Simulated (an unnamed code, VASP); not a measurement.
**AlAs in two plane-wave programs**

Wanted: the spread between two codes on one cell, functional and k mesh. The cell is taken from a series of runs on this material, whose earlier steps may have relaxed, scaled, displaced or heated it; both programs get it as it stands.

Main program and level: unnamed code; plane waves, with VASP 6.6.1 beside it; PBE.

## (1) Starting point

It takes space group I-4m2 (No. 119, tetragonal). Conventional cell: a = 4.077 Å, b = 4.077 Å, c = 5.613 Å, α = 90.00°, β = 90.00°, γ = 90.00°. Nearest to Al lie 4 As at 2.47 Å. Nearest to As lie 4 Al at 2.47 Å. Farther neighbours are not listed.

## (2) VASP: zone-centre phonons, PBE

Second derivatives magnify differences that forces hide, and they need a tight electronic threshold.

Lines of VASP's logs that name or quote its potential files are left out.

INCAR

```
SYSTEM = AlAs
PREC = Accurate
ENCUT = 500
EDIFF = 1E-08
NELM = 120
ISMEAR = 0
SIGMA = 0.01
LREAL = .FALSE.
ALGO = Normal
GGA = PE
NBANDS = 10
LORBIT = 11
LWAVE = .FALSE.
LCHARG = .FALSE.
ISIF = 2
IBRION = 8
LEPSILON = .TRUE.
LASPH = .TRUE.
GGA_COMPAT = .FALSE.
EFERMI = MIDGAP
KPAR = 2
```

POSCAR

```
AlAs
1.0
    0.0000000000      2.8830006173      2.8067388955
    2.8830006173      0.0000000000      2.8067388955
    2.8830006173      2.8830006173      0.0000000000
Al As
1 1
Direct
    0.0000000000      0.0000000000      0.0000000000
    0.7500000000      0.7500000000      0.7500000000
```

KPOINTS

```
Automatic mesh
0
Gamma
12 12 12
0 0 0
```

PAW data sets: Al and As (PBE family, release 64).

Command:

```
$ mpirun -np 2 vasp_std
```

Numbers of over 12 decimals in the logs are rounded to 6 here.

What it wrote:

```text
[banner, memory and clock lines left out]
running    2 mpi-ranks, on    1 nodes
 distrk:  each k-point on    1 cores,    2 groups
 distr:  one band on    1 cores,    1 groups

 POSCAR found type information on POSCAR AlAs
 POSCAR found :  2 types and       2 ions
 LDA part: xc-table for (Slater+PW92), standard interpolation
 POSCAR, INCAR and KPOINTS ok, starting setup
 FFT: planning ... GRIDC
 FFT: planning ... GRID_SOFT
 FFT: planning ... GRID
 WAVECAR not read
 entering main loop
       N       E                     dE             d eps       ncg     rms          rms(c)
DAV:   1     0.132862756738E+02    0.13286E+02   -0.28931E+03  3268   0.575E+02
DAV:   2    -0.872712602485E+01   -0.22013E+02   -0.21078E+02  4264   0.881E+01
DAV:   3    -0.959481224900E+01   -0.86769E+00   -0.86645E+00  4130   0.183E+01
DAV:   4    -0.960103697230E+01   -0.62247E-02   -0.62243E-02  3860   0.182E+00
DAV:   5    -0.960114109535E+01   -0.10412E-03   -0.10412E-03  3864   0.229E-01    0.314E+00
DAV:   6    -0.941509685341E+01    0.18604E+00   -0.35649E-01  3488   0.230E+00    0.182E+00
DAV:   7    -0.938427661407E+01    0.30820E-01   -0.16614E-01  3806   0.171E+00    0.672E-01
DAV:   8    -0.938483765476E+01   -0.56104E-03   -0.11285E-02  3510   0.530E-01    0.109E-01
DAV:   9    -0.938496216601E+01   -0.12451E-03   -0.40765E-04  3862   0.125E-01    0.636E-02
DAV:  10    -0.938510245554E+01   -0.14029E-03   -0.20886E-04  3580   0.829E-02    0.901E-03
DAV:  11    -0.938510405182E+01   -0.15963E-05   -0.24222E-05  4024   0.207E-02    0.679E-03
DAV:  12    -0.938510399468E+01    0.57144E-07   -0.15522E-06  3618   0.718E-03    0.280E-03
DAV:  13    -0.938510411277E+01   -0.11809E-06   -0.67235E-07  3692   0.372E-03    0.147E-03
DAV:  14    -0.938510410234E+01    0.10434E-07   -0.32258E-08  3736   0.963E-04    0.568E-04
DAV:  15    -0.938510411055E+01   -0.82055E-08   -0.41798E-09  1820   0.316E-04
   1 F= -.93851041E+01 E0= -.93851041E+01  d E =0.000000E+00
 Linear response reoptimize wavefunctions to high precision
DAV:   1    -0.938510411368E+01   -0.31300E-08   -0.55191E-10  2482   0.143E-04
DAV:   2    -0.938510411366E+01    0.16939E-10   -0.55025E-11  1774   0.496E-05
 Linear response G [H, r] |phi>, progress :
  Direction:   1
       N       E                     dE             d eps       ncg     rms
RMM:   1    -0.418758413935E+02   -0.41876E+02    0.54405E+01  8404   0.443E+01
RMM:   2    -0.341220448573E+02    0.77538E+01   -0.34484E+00  5340   0.112E+01
RMM:   3    -0.341293623724E+02   -0.73175E-02   -0.68141E-02  5453   0.159E+00
RMM:   4    -0.341296962546E+02   -0.33388E-03   -0.21274E-03  5773   0.272E-01
RMM:   5    -0.341296548644E+02    0.41390E-04   -0.44596E-05  5723   0.560E-02
RMM:   6    -0.341296558034E+02   -0.93898E-06    0.21395E-05  5956   0.131E-02
RMM:   7    -0.341296554719E+02    0.33151E-06    0.29213E-05  5946   0.329E-03
RMM:   8    -0.341296554337E+02    0.38168E-07    0.29878E-05  6218   0.964E-04
RMM:   9    -0.341296554494E+02   -0.15729E-07    0.37789E-05  5790   0.374E-04
RMM:  10    -0.341296560955E+02   -0.64613E-06    0.40608E-05  4583   0.225E-04
RMM:  11    -0.341296571996E+02   -0.11041E-05   -0.19725E-05  3457   0.193E-04
RMM:  12    -0.341296577839E+02   -0.58425E-06   -0.52182E-06  2918   0.190E-04
RMM:  13    -0.341296579121E+02   -0.12821E-06   -0.19302E-07  2332   0.190E-04
RMM:  14    -0.341296578600E+02    0.52048E-07    0.22300E-07  2110   0.190E-04
 Linear response G [H, r] |phi>, progress :
  Direction:   2
       N       E                     dE             d eps       ncg     rms
RMM:   1    -0.359740846520E+02   -0.35974E+02    0.82672E+01  8235   0.425E+01
RMM:   2    -0.302861890347E+02    0.56879E+01   -0.29042E+00  5347   0.104E+01
RMM:   3    -0.302965306481E+02   -0.10342E-01   -0.59686E-02  5474   0.147E+00
RMM:   4    -0.302968517441E+02   -0.32110E-03   -0.19531E-03  5798   0.255E-01
RMM:   5    -0.302968166641E+02    0.35080E-04   -0.59840E-05  5772   0.528E-02
RMM:   6    -0.302968175291E+02   -0.86506E-06    0.20939E-06  6029   0.124E-02
RMM:   7    -0.302968173580E+02    0.17108E-06    0.88498E-06  5990   0.314E-03
RMM:   8    -0.302968174021E+02   -0.44024E-07    0.13100E-05  6249   0.933E-04
RMM:   9    -0.302968174833E+02   -0.81235E-07    0.24272E-05  5774   0.364E-04
RMM:  10    -0.302968140539E+02    0.34294E-05    0.12537E-04  4546   0.224E-04
RMM:  11    -0.302968158561E+02   -0.18021E-05   -0.14330E-05  3503   0.193E-04
RMM:  12    -0.302968162824E+02   -0.42629E-06    0.95538E-07  2885   0.189E-04
RMM:  13    -0.302968162872E+02   -0.48669E-08    0.26520E-06  2280   0.189E-04
RMM:  14    -0.302968162924E+02   -0.51675E-08    0.29349E-06  2110   0.189E-04
 Linear response G [H, r] |phi>, progress :
  Direction:   3
       N       E                     dE             d eps       ncg     rms
RMM:   1    -0.384192149314E+02   -0.38419E+02    0.75527E+01  8155   0.435E+01
RMM:   2    -0.322026092707E+02    0.62166E+01   -0.30828E+00  5315   0.107E+01
[...]
RMM:   5    -0.115686920458E+01   -0.70885E-07   -0.28906E-07  5501   0.305E-03
RMM:   6    -0.115686920731E+01   -0.27242E-08   -0.33137E-09  5558   0.693E-04
 change of polarisation eV/A/(eV/A) component  3 :     1.029    -0.523     2.314
 dielectric tensor                  component  3 :     3.991    -2.027     9.973
 Linear response to external field, progress :
[...]
RMM:   2    -0.115675840667E+01   -0.28087E-01   -0.12505E-02  9148   0.574E-01    0.146E+00
RMM:   3    -0.112150364299E+01    0.35255E-01   -0.31904E-02  9135   0.826E-01    0.837E-01
RMM:   4    -0.118061366899E+01   -0.59110E-01   -0.36422E-02  9143   0.942E-01    0.168E-01
RMM:   5    -0.120499383698E+01   -0.24380E-01   -0.14122E-03  9176   0.236E-01    0.260E-02
RMM:   6    -0.120573528099E+01   -0.74144E-03   -0.48944E-05  9596   0.365E-02    0.156E-02
RMM:   7    -0.120700608760E+01   -0.12708E-02   -0.25243E-05  9115   0.294E-02    0.189E-03
RMM:   8    -0.120703321982E+01   -0.27132E-04   -0.96897E-07  9848   0.369E-03    0.570E-04
RMM:   9    -0.120703191935E+01    0.13005E-05   -0.10482E-07  9478   0.174E-03    0.127E-04
RMM:  10    -0.120703403185E+01   -0.21125E-05   -0.28898E-08  9885   0.357E-04    0.575E-05
RMM:  11    -0.120703235817E+01    0.16737E-05    0.33615E-08  8797   0.980E-05    0.135E-05
RMM:  12    -0.120703252638E+01   -0.16820E-06    0.46784E-08  5209   0.338E-05    0.552E-06
 change of polarisation eV/A/(eV/A) component  3 :     0.796     0.185     2.178
 dielectric tensor                  component  3 :     3.087     0.717     9.449
 Linear response DOF=           4
 Linear response progress:
  Degree of freedom:   1/  4
       N       E                     dE             d eps       ncg     rms          rms(c)
RMM:   1    -0.717328480448E-02   -0.71733E-02    0.10330E-03 23514   0.546E-01
RMM:   2    -0.597105590851E-02    0.12022E-02   -0.53441E-04 14753   0.141E-01    0.459E-02
RMM:   3    -0.590532405858E-02    0.65732E-04   -0.23746E-05 15663   0.314E-02    0.290E-02
RMM:   4    -0.584986748928E-02    0.55457E-04   -0.17502E-05 14933   0.304E-02    0.223E-03
RMM:   5    -0.583935764723E-02    0.10510E-04   -0.69494E-07 16180   0.401E-03    0.991E-04
RMM:   6    -0.583379356835E-02    0.55641E-05   -0.13980E-07 15800   0.168E-03    0.359E-04
RMM:   7    -0.583319586064E-02    0.59771E-06   -0.29706E-08 16119   0.526E-04    0.105E-04
RMM:   8    -0.583308022322E-02    0.11564E-06   -0.95182E-09 16402   0.152E-04    0.326E-05
RMM:   9    -0.583306931144E-02    0.10912E-07   -0.49331E-09 16424   0.509E-05    0.622E-06
RMM:  10    -0.583305051459E-02    0.18797E-07   -0.57418E-09 16799   0.149E-05    0.225E-06
RMM:  11    -0.583305674597E-02   -0.62314E-08   -0.56642E-09 17450   0.600E-06    0.786E-07
 first order change of Fermi-energy   0.80407E-05
 force on displaced ion       1 direction 1 :  -8.942   0.000  -0.000
 Born effective charge ion    1 direction 1 :   2.181   0.000   0.000
 Linear response progress:
  Degree of freedom:   2/  4
       N       E                     dE             d eps       ncg     rms          rms(c)
RMM:   1    -0.692673291962E-02   -0.69267E-02    0.11077E-03 13357   0.534E-01
RMM:   2    -0.587339096839E-02    0.10533E-02   -0.49274E-04  8662   0.138E-01    0.452E-02
RMM:   3    -0.579912242684E-02    0.74269E-04   -0.17749E-05  9149   0.312E-02    0.287E-02
RMM:   4    -0.572840960258E-02    0.70713E-04   -0.16751E-05  8773   0.314E-02    0.203E-03
RMM:   5    -0.571872582534E-02    0.96838E-05   -0.37842E-07  9427   0.375E-03    0.103E-03
RMM:   6    -0.571301522054E-02    0.57106E-05   -0.85596E-08  9195   0.169E-03    0.352E-04
RMM:   7    -0.571249598215E-02    0.51924E-06   -0.58991E-09  9408   0.509E-04    0.110E-04
RMM:   8    -0.571244678249E-02    0.49200E-07   -0.69071E-10  9396   0.175E-04    0.195E-05
RMM:   9    -0.571242831625E-02    0.18466E-07   -0.37807E-10  9777   0.389E-05    0.763E-06
RMM:  10    -0.571242153346E-02    0.67828E-08   -0.15875E-09  9703   0.129E-05    0.900E-07
 first order change of Fermi-energy   0.14093E-03
 force on displaced ion       1 direction 3 :  -0.000  -0.000  -8.811
 Born effective charge ion    1 direction 3 :   0.000   0.000   2.060
 Linear response progress:
  Degree of freedom:   3/  4
       N       E                     dE             d eps       ncg     rms          rms(c)
RMM:   1    -0.448060377930E-01   -0.44806E-01    0.87673E-02 22052   0.117E+00
RMM:   2    -0.448617141868E-01   -0.55676E-04   -0.86360E-04 15239   0.195E-01    0.847E-02
RMM:   3    -0.450674582766E-01   -0.20574E-03   -0.59798E-05 15684   0.412E-02    0.492E-02
RMM:   4    -0.455265914401E-01   -0.45913E-03   -0.52875E-05 15482   0.388E-02    0.624E-03
RMM:   5    -0.455235128834E-01    0.30786E-05   -0.16736E-06 16223   0.783E-03    0.223E-03
RMM:   6    -0.455164770897E-01    0.70358E-05   -0.49298E-09 16719   0.110E-03    0.132E-03
RMM:   7    -0.455127546614E-01    0.37224E-05    0.23576E-09 15993   0.894E-04    0.941E-05
RMM:   8    -0.455128381241E-01   -0.83463E-07    0.24684E-08 16788   0.180E-04    0.579E-05
RMM:   9    -0.455130229105E-01   -0.18479E-06    0.26243E-08 16448   0.788E-05    0.928E-06
RMM:  10    -0.455130419057E-01   -0.18995E-07    0.27212E-08 17588   0.166E-05    0.553E-06
RMM:  11    -0.455130508923E-01   -0.89866E-08    0.35845E-08 16537   0.103E-05    0.104E-06
 first order change of Fermi-energy   0.35739E-04
 force on displaced ion       2 direction 1 :  -8.939  -0.000   0.000
 Born effective charge ion    2 direction 1 :  -2.187   0.000   0.000
 Linear response progress:
  Degree of freedom:   4/  4
       N       E                     dE             d eps       ncg     rms          rms(c)
RMM:   1    -0.446662770136E-01   -0.44666E-01    0.84922E-02 12764   0.116E+00
RMM:   2    -0.447309813220E-01   -0.64704E-04   -0.82948E-04  8923   0.191E-01    0.823E-02
RMM:   3    -0.449265325338E-01   -0.19555E-03   -0.52649E-05  9235   0.395E-02    0.480E-02
RMM:   4    -0.453677852598E-01   -0.44125E-03   -0.46765E-05  9052   0.373E-02    0.594E-03
RMM:   5    -0.453642218235E-01    0.35634E-05   -0.14488E-06  9450   0.727E-03    0.212E-03
RMM:   6    -0.453573991835E-01    0.68226E-05   -0.26675E-08  9740   0.104E-03    0.125E-03
RMM:   7    -0.453537689133E-01    0.36303E-05   -0.18435E-08  9291   0.899E-04    0.807E-05
RMM:   8    -0.453538350898E-01   -0.66177E-07   -0.34966E-10  9787   0.178E-04    0.617E-05
RMM:   9    -0.453540167697E-01   -0.18168E-06    0.48897E-10  9548   0.741E-05    0.102E-05
RMM:  10    -0.453540527102E-01   -0.35941E-07   -0.28598E-09 10239   0.166E-05    0.498E-06
RMM:  11    -0.453540600019E-01   -0.72917E-08    0.39937E-09  9823   0.900E-06    0.645E-07
 first order change of Fermi-energy   0.49082E-03
 force on displaced ion       2 direction 3 :   0.000   0.000  -8.813
 Born effective charge ion    2 direction 3 :   0.000   0.000  -2.067
 Born effective charges drift removed
 Linear response finished
```

From OUTCAR (step 2):

```text
ion  position               nearest neighbor table
   1  0.000  0.000  0.000-   2 2.47   2 2.47   2 2.47   2 2.47
   2  0.750  0.750  0.750-   1 2.47   1 2.47   1 2.47   1 2.47

  LATTYP: Found a body centered tetragonal cell.
 ALAT       =     4.0771785733
 C/A-ratio  =     1.3768044961

 Subroutine GETGRP returns: Found  8 space group operations
 (whereof  8 operations were pure point group operations)

The static configuration has the point symmetry D_2d.

 Found    163 irreducible k-points:

   k-points           NKPTS =    163   k-points in BZ     NKDIM =    163   number of bands    NBANDS=     10

   dimension x,y,z NGX =    30 NGY =   30 NGZ =   30
   dimension x,y,z NGXF=    60 NGYF=   60 NGZF=   60

   ENCUT  =  500.0 eV  36.75 Ry    6.06 a.u.   7.34  7.34  7.43*2*pi/ulx,y,z

   NELECT =       8.0000    total number of electrons

 k-points in reciprocal lattice and weights: Automatic mesh
   0.00000000  0.00000000  0.00000000       0.001
   0.08333333  0.00000000  0.00000000       0.005
   0.16666667  0.00000000  0.00000000       0.005
   0.25000000  0.00000000  0.00000000       0.005
   0.33333333  0.00000000  0.00000000       0.005
   0.41666667  0.00000000  0.00000000       0.005
   0.50000000  0.00000000  0.00000000       0.002
   0.08333333  0.08333333  0.00000000       0.001
   0.16666667  0.08333333  0.00000000       0.005
[...]
-0.33333333  0.16666667  0.50000000       0.002
  -0.25000000  0.25000000  0.50000000       0.001

 average (electrostatic) potential at core
       1 -76.4647       2 -49.8212

  Total        0.0507340      0.0507340      0.4529320      0.0000000      0.0000000      0.0000000
  in kB        1.7421610      1.7421610     15.5532842      0.0000000      0.0000000      0.0000000
  external PRESSURE =       6.3458687 kB  Pullay stress =       0.0000000 kB

  energy-cutoff  :      500.00
  volume of cell :       46.66
      direct lattice vectors                 reciprocal lattice vectors
     0.000000000  2.883000617  2.806738896    -0.173430417  0.173430417  0.178142684
     2.883000617  0.000000000  2.806738896     0.173430417 -0.173430417  0.178142684
     2.883000617  2.883000617  0.000000000     0.173430417  0.173430417 -0.178142684

 POSITION                                       TOTAL-FORCE (eV/Angst)
 -----------------------------------------------------------------------------------
      0.00000      0.00000      0.00000        -0.000000     -0.000000     -0.000000
      4.32450      4.32450      4.21011         0.000000      0.000000      0.000000
 -----------------------------------------------------------------------------------
    total drift:                                0.000000      0.000000     -0.000000

 MACROSCOPIC STATIC DIELECTRIC TENSOR (including local field effects in DFT)
 ------------------------------------------------------
           9.589272    -0.000000     0.000000
          -0.000000     9.589272     0.000000
           0.000000     0.000000     9.448911
 ------------------------------------------------------

 PIEZOELECTRIC TENSOR (including local field effects)  for field in x, y, z        (C/m^2)
          XX          YY          ZZ          XY          YZ          ZX
  --------------------------------------------------------------------------------
  x     0.00000     0.00000     0.00000     0.00000     0.66252     0.00000
  y     0.00000    -0.00000     0.00000     0.00000     0.00000     0.66252
  z     0.00000     0.00000     0.00000     0.68019     0.00000     0.00000

 BORN EFFECTIVE CHARGES (including local field effects) (in |e|, cummulative output)
 ---------------------------------------------------------------------------------
 ion    1
    1     2.18519     0.00000     0.00000
    2     0.00000     2.18519     0.00000
    3     0.00000     0.00000     2.06338
 ion    2
    1    -2.18519     0.00000     0.00000
    2     0.00000    -2.18519     0.00000
    3     0.00000     0.00000    -2.06338

 Eigenvectors and eigenvalues of the dynamical matrix
 ----------------------------------------------------

   1 f  =   10.495483 THz    65.945065 2PiTHz  350.091629 cm-1    43.405810 meV
             X         Y         Z           dx          dy          dz
      0.000000  0.000000  0.000000     0.857485   -0.000000    0.000000
      4.324501  4.324501  4.210108    -0.514509    0.000000    0.000000

   2 f  =   10.495483 THz    65.945065 2PiTHz  350.091629 cm-1    43.405810 meV
             X         Y         Z           dx          dy          dz
      0.000000  0.000000  0.000000     0.000000    0.857485    0.000000
      4.324501  4.324501  4.210108     0.000000   -0.514509    0.000000

   3 f  =   10.419474 THz    65.467487 2PiTHz  347.556246 cm-1    43.091463 meV
             X         Y         Z           dx          dy          dz
      0.000000  0.000000  0.000000    -0.000000   -0.000000    0.857434
      4.324501  4.324501  4.210108     0.000000   -0.000000   -0.514594

   4 f/i=    0.000420 THz     0.002637 2PiTHz    0.013999 cm-1     0.001736 meV
             X         Y         Z           dx          dy          dz
      0.000000  0.000000  0.000000    -0.000000   -0.000000    0.514594
      4.324501  4.324501  4.210108    -0.000000   -0.000000    0.857434

   5 f/i=    0.000614 THz     0.003858 2PiTHz    0.020480 cm-1     0.002539 meV
             X         Y         Z           dx          dy          dz
      0.000000  0.000000  0.000000     0.514222    0.017202    0.000000
      4.324501  4.324501  4.210108     0.857005    0.028669    0.000000

   6 f/i=    0.000614 THz     0.003858 2PiTHz    0.020480 cm-1     0.002539 meV
             X         Y         Z           dx          dy          dz
      0.000000  0.000000  0.000000    -0.017202    0.514222    0.000000
      4.324501  4.324501  4.210108    -0.028669    0.857005    0.000000

 MACROSCOPIC STATIC DIELECTRIC TENSOR IONIC CONTRIBUTION
 ------------------------------------------------------
           2.071414     0.000000     0.000000
           0.000000     2.071414     0.000000
           0.000000     0.000000     1.873761
 ------------------------------------------------------

 ELASTIC MODULI CONTR FROM IONIC RELAXATION (kBar)
 Direction    XX          YY          ZZ          XY          YZ          ZX
 --------------------------------------------------------------------------------
 XX           0.0000      0.0000      0.0000      0.0000      0.0000      0.0000
 YY           0.0000      0.0000      0.0000      0.0000      0.0000      0.0000
 ZZ           0.0000      0.0000      0.0000      0.0000      0.0000      0.0000
 XY           0.0000      0.0000      0.0000   -208.3288      0.0000      0.0000
 YZ           0.0000      0.0000      0.0000      0.0000   -201.4900      0.0000
 ZX           0.0000      0.0000      0.0000      0.0000      0.0000   -189.1515
 --------------------------------------------------------------------------------

 PIEZOELECTRIC TENSOR IONIC CONTR  for field in x, y, z        (C/m^2)
          XX          YY          ZZ          XY          YZ          ZX
  --------------------------------------------------------------------------------
  x     0.00000     0.00000     0.00000     0.00000    -0.60790     0.00000
  y     0.00000     0.00000     0.00000     0.00000     0.00000    -0.58899
  z     0.00000     0.00000     0.00000    -0.58790     0.00000     0.00000
```

(Continued in part 2 of 2.)

[Lines on the potential files, build, host, timing and source positions are cut from VASP's logs without a mark.]

[Logs are printed without paths, hosts, clocks, repeated set-up lines and the standing remarks that a program may print on its own settings, such as how far it seeks lower states.]

[Hosts, paths, dates, database ids (printed as entryN), source tags and the programs' standing remarks are cut or masked in the printed files.]

[VASP runs that did not converge can be left out without a line of their own.]
